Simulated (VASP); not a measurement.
**Energy against moment in TiCo**

Aim: the energy of TiCo as a function of its total moment. The start is a computed cell from the Materials Project.

Calculated with VASP 6.6.1; LDA, DFT+U (Co d 4 eV), spin-polarised from a ferromagnetic start (one magnetic atom a cell); plane waves and PAW (Co, Ti_sv), in the first sound run; inputs show where later runs differ.

Report form: the programs' logs are mostly left out.

### 1. Set-up

Symmetry: Pm-3m, No. 221, cubic system. The conventional cell has a = 2.986 Å, b = 2.986 Å, c = 2.986 Å, α = 90.00°, β = 90.00°, γ = 90.00°. Co has 8 Ti at 2.59 Å nearest. Nearest to Ti lie 8 Co at 2.59 Å. Farther neighbours are not listed.

Structure file:

```cif
data_structure
_symmetry_space_group_name_H-M 'P 1'
_symmetry_Int_Tables_number 1
_cell_length_a 2.9861
_cell_length_b 2.9861
_cell_length_c 2.9861
_cell_angle_alpha 90.000
_cell_angle_beta 90.000
_cell_angle_gamma 90.000
_cell_volume 26.63
loop_
_atom_site_label
_atom_site_type_symbol
_atom_site_fract_x
_atom_site_fract_y
_atom_site_fract_z
_atom_site_occupancy
Co1 Co 0.50000 0.50000 0.50000 1
Ti2 Ti 0.00000 0.00000 0.00000 1
```

### 2. Free moment

The unconstrained run shows the moment that this start leads to, and gives an energy to count from.

INCAR reads:

```
SYSTEM = TiCo
PREC = Accurate
ENCUT = 350
EDIFF = 1E-06
NELM = 150
ISMEAR = 1
SIGMA = 0.05
LREAL = .FALSE.
ALGO = Normal
GGA = CA
NBANDS = 19
ISPIN = 2
MAGMOM = 2 0
LDAU = .TRUE.
LDAUTYPE = 2
LDAUL = 2 -1
LDAUU = 4 0
LDAUJ = 0 0
LDAUPRINT = 1
LASPH = .TRUE.
LMAXMIX = 4
LORBIT = 11
LWAVE = .FALSE.
LCHARG = .FALSE.
AMIX = 0.2
BMIX = 1E-04
AMIX_MAG = 0.8
BMIX_MAG = 1E-04
NEDOS = 1500
```

POSCAR reads:

```
TiCo
1.0
    2.9861109900      0.0000000000      0.0000000000
    0.0000000000      2.9861109900      0.0000000000
    0.0000000000      0.0000000000      2.9861109900
Co Ti
1 1
Direct
    0.5000000000      0.5000000000      0.5000000000
    0.0000000000      0.0000000000      0.0000000000
```

KPOINTS reads:

```
Automatic mesh
0
Gamma
8 8 8
0 0 0
```

Potentials, in the order of the species: Co and Ti_sv (LDA family, release 64).

Run with:

```bash
$ mpirun -np 1 vasp_std
```

Elapsed: 8.8 s, on 1 MPI rank of Intel Xeon 6975P-C (Granite Rapids), shared host; peak memory 0.12 GiB.

The cell holds one magnetic atom, so no antiferromagnetic order fits into it. The k-mesh is coarse for a metal. A U on the itinerant d states of such a compound is hard to justify; it moves the bands at the Fermi level and favours large moments.

This step gave:

* electronic cycles: 17
* electrons: 21
* free energy (TOTEN): -14.28 eV
* energy at zero smearing: -14.28 eV
* Fermi energy: 9.465 eV
* moment of the cell, from the last line of the log: 1.028 μB
* labelled metallic, from the levels on this mesh: yes
* DOS at the Fermi level: 1.260 states/eV/cell

Spin moment in the PAW sphere by atom:

| atom | spin moment in the PAW sphere (μB) |
| --- | --- |
| Co1 | 1.49 |
| Ti2 | -0.31 |

The density of states has structure finer than the step of the table below, so its rows give means over 1 eV, whole bins alone (the curve runs from -11.9 to 7.91 eV). Peaks (eV: height): total up -4.1: 3.21, -3.4: 3.65, -3.2: 3.77, 2.5: 2.93; total down -2.4: 3.69, -1.5: 3.54, 1.7: 5.41, 2.4: 3.73; Co s up -5.0: 0.149, -4.7: 0.174, -2.7: 0.127, -1.6: 0.191; Co s down -5.0: 0.116, -4.1: 0.172, -3.5: 0.226, -3.0: 0.116; Co p up -1.4: 0.168, -0.4: 0.245, 0.3: 0.169, 6.1: 0.128.

Means over bins of 0.109 eV. The density of states by energy, zero at the Fermi level; means over each step; 7 of 14 lines; values in states/eV/cell:

| energy (eV) | total up | total down | Co s up | Co s down | Co p up | Co p down | Co d up |
| --- | --- | --- | --- | --- | --- | --- | --- |
| -8 | 0 | 4.9e-5 | 0 | 0 | 0 | 0 | 0 |
| -7 | 0.0448 | 0.0481 | 0.0139 | 0.0148 | 6.0e-4 | 7.0e-4 | 1.2e-4 |
| -6 | 0.121 | 0.116 | 0.0349 | 0.0327 | 0.00412 | 0.00441 | 0.00382 |
| -5 | 0.895 | 0.170 | 0.0858 | 0.0410 | 0.0118 | 0.0103 | 0.497 |
| -4 | 2.18 | 0.516 | 0.0241 | 0.0681 | 0.0359 | 0.0212 | 1.65 |
| -3 | 2.32 | 1.49 | 0.0347 | 0.0835 | 0.0226 | 0.0256 | 1.96 |
| -2 | 0.449 | 2.36 | 0.0584 | 0.0115 | 0.0296 | 0.0549 | 0.141 |
| -1 | 0.400 | 1.09 | 0.0187 | 0.00410 | 0.0506 | 0.108 | 0.0727 |
| 0 | 1.44 | 0.380 | 0.0160 | 0.00151 | 0.106 | 0.0372 | 0.218 |
| 1 | 0.987 | 1.25 | 0.00193 | 0.00378 | 0.0554 | 0.0301 | 0.0733 |
| 2 | 1.26 | 2.78 | 0.00103 | 0.0162 | 0.0263 | 0.0346 | 0.109 |
| 3 | 0.749 | 0.634 | 0.00125 | 0.00221 | 0.0140 | 0.0120 | 0.0688 |
| 4 | 0.319 | 0.349 | 0.00144 | 0.00316 | 0.0209 | 0.0257 | 0.0143 |
| 5 | 0.424 | 0.394 | 0.00606 | 0.00665 | 0.0445 | 0.0430 | 0.0289 |
| 6 | 0.262 | 0.232 | 0.00713 | 0.00646 | 0.0392 | 0.0337 | 0.0207 |
| 7 | 0.0935 | 0.116 | 0.00758 | 0.00344 | 0.0147 | 0.0208 | 0.00822 |

### 3. Fixed spin moment, fixed moment 0

This step: LDA, DFT+U (Co d 4 eV), spin-polarised, total moment fixed; plane waves and PAW (Co, Ti_sv) (VASP 6.6.1).

NUPDOWN fixes the difference of up and down electrons.

Changes to INCAR since step 2:

```diff
@@ -12,3 +12,3 @@
 ISPIN = 2
-MAGMOM = 2 0
+MAGMOM = 0 0
 LDAU = .TRUE.
@@ -28,2 +28,2 @@
 BMIX_MAG = 1E-04
-NEDOS = 1500
+NUPDOWN = 0
```

POSCAR is that of step 2.

KPOINTS is that of step 2.

Run with:

```bash
$ mpirun -np 1 vasp_std
```

Wall time 9 s (1 MPI rank); peak memory 0.12 GiB.

Its electron count is odd, so without a moment it is a metal by construction. A U on the itinerant d states of such a compound is hard to justify; it moves the bands at the Fermi level.

This step gave:

- free energy (TOTEN): -13.77 eV
- energy at zero smearing: -13.77 eV

The spin moment in the PAW sphere vanishes on all atoms.

Energy at zero smearing: -13.77477 eV.

### 4. Fixed spin moment, fixed moment 0.22

Changes to INCAR since step 3:

```diff
@@ -12,3 +12,3 @@
 ISPIN = 2
-MAGMOM = 0 0
+MAGMOM = 0.22 0
 LDAU = .TRUE.
@@ -28,2 +28,2 @@
 BMIX_MAG = 1E-04
-NUPDOWN = 0
+NUPDOWN = 0.22
```

POSCAR is that of step 3.

KPOINTS is that of step 3.

Run with:

```bash
$ mpirun -np 1 vasp_std
```

The job ended after 29 s (1 MPI rank; peak memory 0.13 GiB).

The magnetic state follows from one typed start and may not be the lowest.

Numbers from this step:

| Quantity | Value |
| --- | --- |
| electronic cycles | 54 |
| free energy (TOTEN) | -13.74 eV |
| energy at zero smearing | -13.74 eV |
| moment of the cell, from the last line of the log | 0.22 μB |

Spin moment in the PAW sphere by atom:

| atom | spin moment in the PAW sphere (μB) |
| --- | --- |
| Co1 | -0.452 |
| Ti2 | 0.491 |

Energy at zero smearing: -13.73832 eV.

### 5. Fixed spin moment, fixed moment 0.44

Changes to INCAR since step 4:

```diff
@@ -12,3 +12,3 @@
 ISPIN = 2
-MAGMOM = 0.22 0
+MAGMOM = 0.44 0
 LDAU = .TRUE.
@@ -28,2 +28,2 @@
 BMIX_MAG = 1E-04
-NUPDOWN = 0.22
+NUPDOWN = 0.44
```

POSCAR is that of step 4.

KPOINTS is that of step 4.

Run with:

```bash
$ mpirun -np 1 vasp_std
```

It took 9.6 s on 1 MPI rank; peak memory 0.13 GiB.

Energy at zero smearing: -14.13989 eV.

The run ends at a pressure of -9.47 GPa.

### 6. Fixed spin moment, fixed moment 0.66

Changes to INCAR since step 5:

```diff
@@ -12,3 +12,3 @@
 ISPIN = 2
-MAGMOM = 0.44 0
+MAGMOM = 0.66 0
 LDAU = .TRUE.
@@ -28,2 +28,2 @@
 BMIX_MAG = 1E-04
-NUPDOWN = 0.44
+NUPDOWN = 0.66
```

POSCAR is that of step 5.

KPOINTS is that of step 5.

Run with:

```bash
$ mpirun -np 1 vasp_std
```

Run time: 9.4 s. Hardware: 1 MPI rank; peak memory 0.12 GiB.

Energy at zero smearing: -14.21802 eV.

The run ends at a pressure of -9.69 GPa.

### 7. Fixed spin moment, fixed moment 0.88

Changes to INCAR since step 6:

```diff
@@ -12,3 +12,3 @@
 ISPIN = 2
-MAGMOM = 0.66 0
+MAGMOM = 0.88 0
 LDAU = .TRUE.
@@ -28,2 +28,2 @@
 BMIX_MAG = 1E-04
-NUPDOWN = 0.66
+NUPDOWN = 0.88
```

POSCAR is that of step 6.

KPOINTS is that of step 6.

Run with:

```bash
$ mpirun -np 1 vasp_std
```

Run time: 9.4 s. Hardware: 1 MPI rank; peak memory 0.12 GiB.

Energy at zero smearing: -14.26286 eV.

The run ends at a pressure of -9.46 GPa.

### 8. Fixed spin moment, fixed moment 1.1

Changes to INCAR since step 7:

```diff
@@ -12,3 +12,3 @@
 ISPIN = 2
-MAGMOM = 0.88 0
+MAGMOM = 1.1 0
 LDAU = .TRUE.
@@ -28,2 +28,2 @@
 BMIX_MAG = 1E-04
-NUPDOWN = 0.88
+NUPDOWN = 1.1
```

POSCAR is that of step 7.

KPOINTS is that of step 7.

Run with:

```bash
$ mpirun -np 1 vasp_std
```

It took 8.4 s on 1 MPI rank; peak memory 0.13 GiB.

Energy at zero smearing: -14.27429 eV.

The run ends at a pressure of -9.56 GPa.

### 9. Fixed spin moment, fixed moment 1.32

Changes to INCAR since step 8:

```diff
@@ -12,3 +12,3 @@
 ISPIN = 2
-MAGMOM = 1.1 0
+MAGMOM = 1.32 0
 LDAU = .TRUE.
@@ -28,2 +28,2 @@
 BMIX_MAG = 1E-04
-NUPDOWN = 1.1
+NUPDOWN = 1.32
```

POSCAR is that of step 8.

KPOINTS is that of step 8.

Run with:

```bash
$ mpirun -np 1 vasp_std
```

It took 9.2 s on 1 MPI rank; peak memory 0.12 GiB.

Spin moment in the PAW sphere by atom:

| atom | spin moment in the PAW sphere (μB) |
| --- | --- |
| Co1 | 1.53 |
| Ti2 | -0.12 |

Energy at zero smearing: -14.23302 eV.

The run ends at a pressure of -9.61 GPa.

### 10. Fixed spin moment, fixed moment 1.54

Changes to INCAR since step 9:

```diff
@@ -12,3 +12,3 @@
 ISPIN = 2
-MAGMOM = 1.32 0
+MAGMOM = 1.54 0
 LDAU = .TRUE.
@@ -28,2 +28,2 @@
 BMIX_MAG = 1E-04
-NUPDOWN = 1.32
+NUPDOWN = 1.54
```

POSCAR is that of step 9.

KPOINTS is that of step 9.

Run with:

```bash
$ mpirun -np 1 vasp_std
```

Wall time 8.4 s (1 MPI rank); peak memory 0.12 GiB.

Energy at zero smearing: -14.17478 eV.

The run ends at a pressure of -9.03 GPa.

### 11. Summary

This step: fixed spin moments, LDA, DFT+U (Co d 4 eV); plane waves and PAW (VASP 6.6.1).

No new run; the numbers come from the runs before.

Numbers from this step:

| Quantity | Value |
| --- | --- |
| free moment | 1.027 μB |
| magnetic energy | 501.8 meV/magnetic atom |

Table of energy above the free run by moment of the cell:

| moment of the cell (μB) | energy above the free run (meV/magnetic atom) |
| --- | --- |
| 0.000 | 502 |
| 0.220 | 538 |
| 0.440 | 137 |
| 0.660 | 58.5 |
| 0.880 | 13.7 |
| 1.100 | 2.23 |
| 1.320 | 43.5 |
| 1.540 | 102 |

### 12. Outcome

| Item | Value |
| --- | --- |
| free moment | 1.03 μB |

Left free, the cell holds 1.03 μB. Forcing 1.54 μB costs 102 meV for each atom counted as magnetic, from the free run. With U the runs can end in different orbital states, so steps in the curve are no smooth property of the moment. The free state lies below the one held at no total moment, by the amount in the table. U on a cell of metallic elements alone is a test of sensitivity more than a model of the material.

[Lines on the potential files, build, host, timing and source positions are cut from VASP's logs without a mark.]

[Logs are printed without paths, hosts, clocks, repeated set-up lines and the standing remarks that a program may print on its own settings, such as how far it seeks lower states.]

[Hosts, paths, dates, database ids (printed as entryN), source tags and the programs' standing remarks are cut or masked in the printed files.]

[In band tables of VASP the shares of atoms and orbitals are scaled to a sum of 1 inside the atoms' spheres.]

[Runs that stopped without an error message from VASP are left out.]
